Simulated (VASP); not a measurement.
Set up this calculation in VASP 6.6.1, as the native input.

| Item | Value |
| --- | --- |
| Task | work function |
| Functional | PBE |
| Potentials or basis | VASP PAW PBE potentials, release 64 (Nb_sv, Ir) |
| Cutoff | 520 eV |
| k mesh | 9 × 9 × 1 |
| Occupations | fermi-dirac, width 0.05 eV |
| Spin | no spin polarisation |
| Dipole correction | yes |
| Further INCAR settings | ALGO = Normal; EDIFF = 1e-07; EFIELD = 0 |

The structure of Nb4Ir3 lies in POSCAR:

```
Nb4Ir3
1.0
    2.8480000000      0.0000000000      0.0000000000
    0.0000000000      2.8480000000      0.0000000000
    0.0000000000      0.0000000000     26.5890000000
Nb Ir
4 3
Direct
    0.5000000000      0.5000000000      0.2820715333
    0.5000000000      0.5000000000      0.4273571778
    0.5000000000      0.5000000000      0.5726428222
    0.5000000000      0.5000000000      0.7179284667
    0.0000000000      0.0000000000      0.3547143556
    0.0000000000      0.0000000000      0.5000000000
    0.0000000000      0.0000000000      0.6452856444
```

The input as run:

INCAR

```
SYSTEM = Nb4Ir3
  ALGO = Normal
  DIPOL = 0.5 0.5 0.500
  EDIFF = 1E-7
  EFIELD = 0
  ENCUT = 520
  GGA = PE
  IDIPOL = 3
  ISIF = 2
  ISMEAR = -1
  LASPH = .True.
  LCHARG = .False.
  LDIPOL = .True.
  LREAL = .False.
  LVACPOTAV = .True.
  LVHAR = .True.
  LWAVE = .False.
  NELM = 80
  PREC = Accurate
  SIGMA = 0.05
```

KPOINTS

```
k-points
0
Gamma
  9 9 1
  0 0 0
```

Potentials or basis: VASP PAW PBE potentials, release 64 (Nb_sv, Ir).

Run with:

```bash
$ cat potpaw_PBE.64/Nb_sv/POTCAR potpaw_PBE.64/Ir/POTCAR > POTCAR
$ mpirun -np 1 vasp_std > vasp.out
```

It gave:

```yaml
Largest_force: 0.635 eV/Å
Band_gap_on_the_k_mesh: none (metal or under the smearing width)
Work_function_of_the_upper_face: 4.72 eV
Work_function_of_the_lower_face: 4.72 eV
```

Wall time 4.2 min on 1 thread of Intel(R) Xeon(R) 6975P-C (Granite Rapids), with other jobs on the host, peak memory 0.38 GiB.
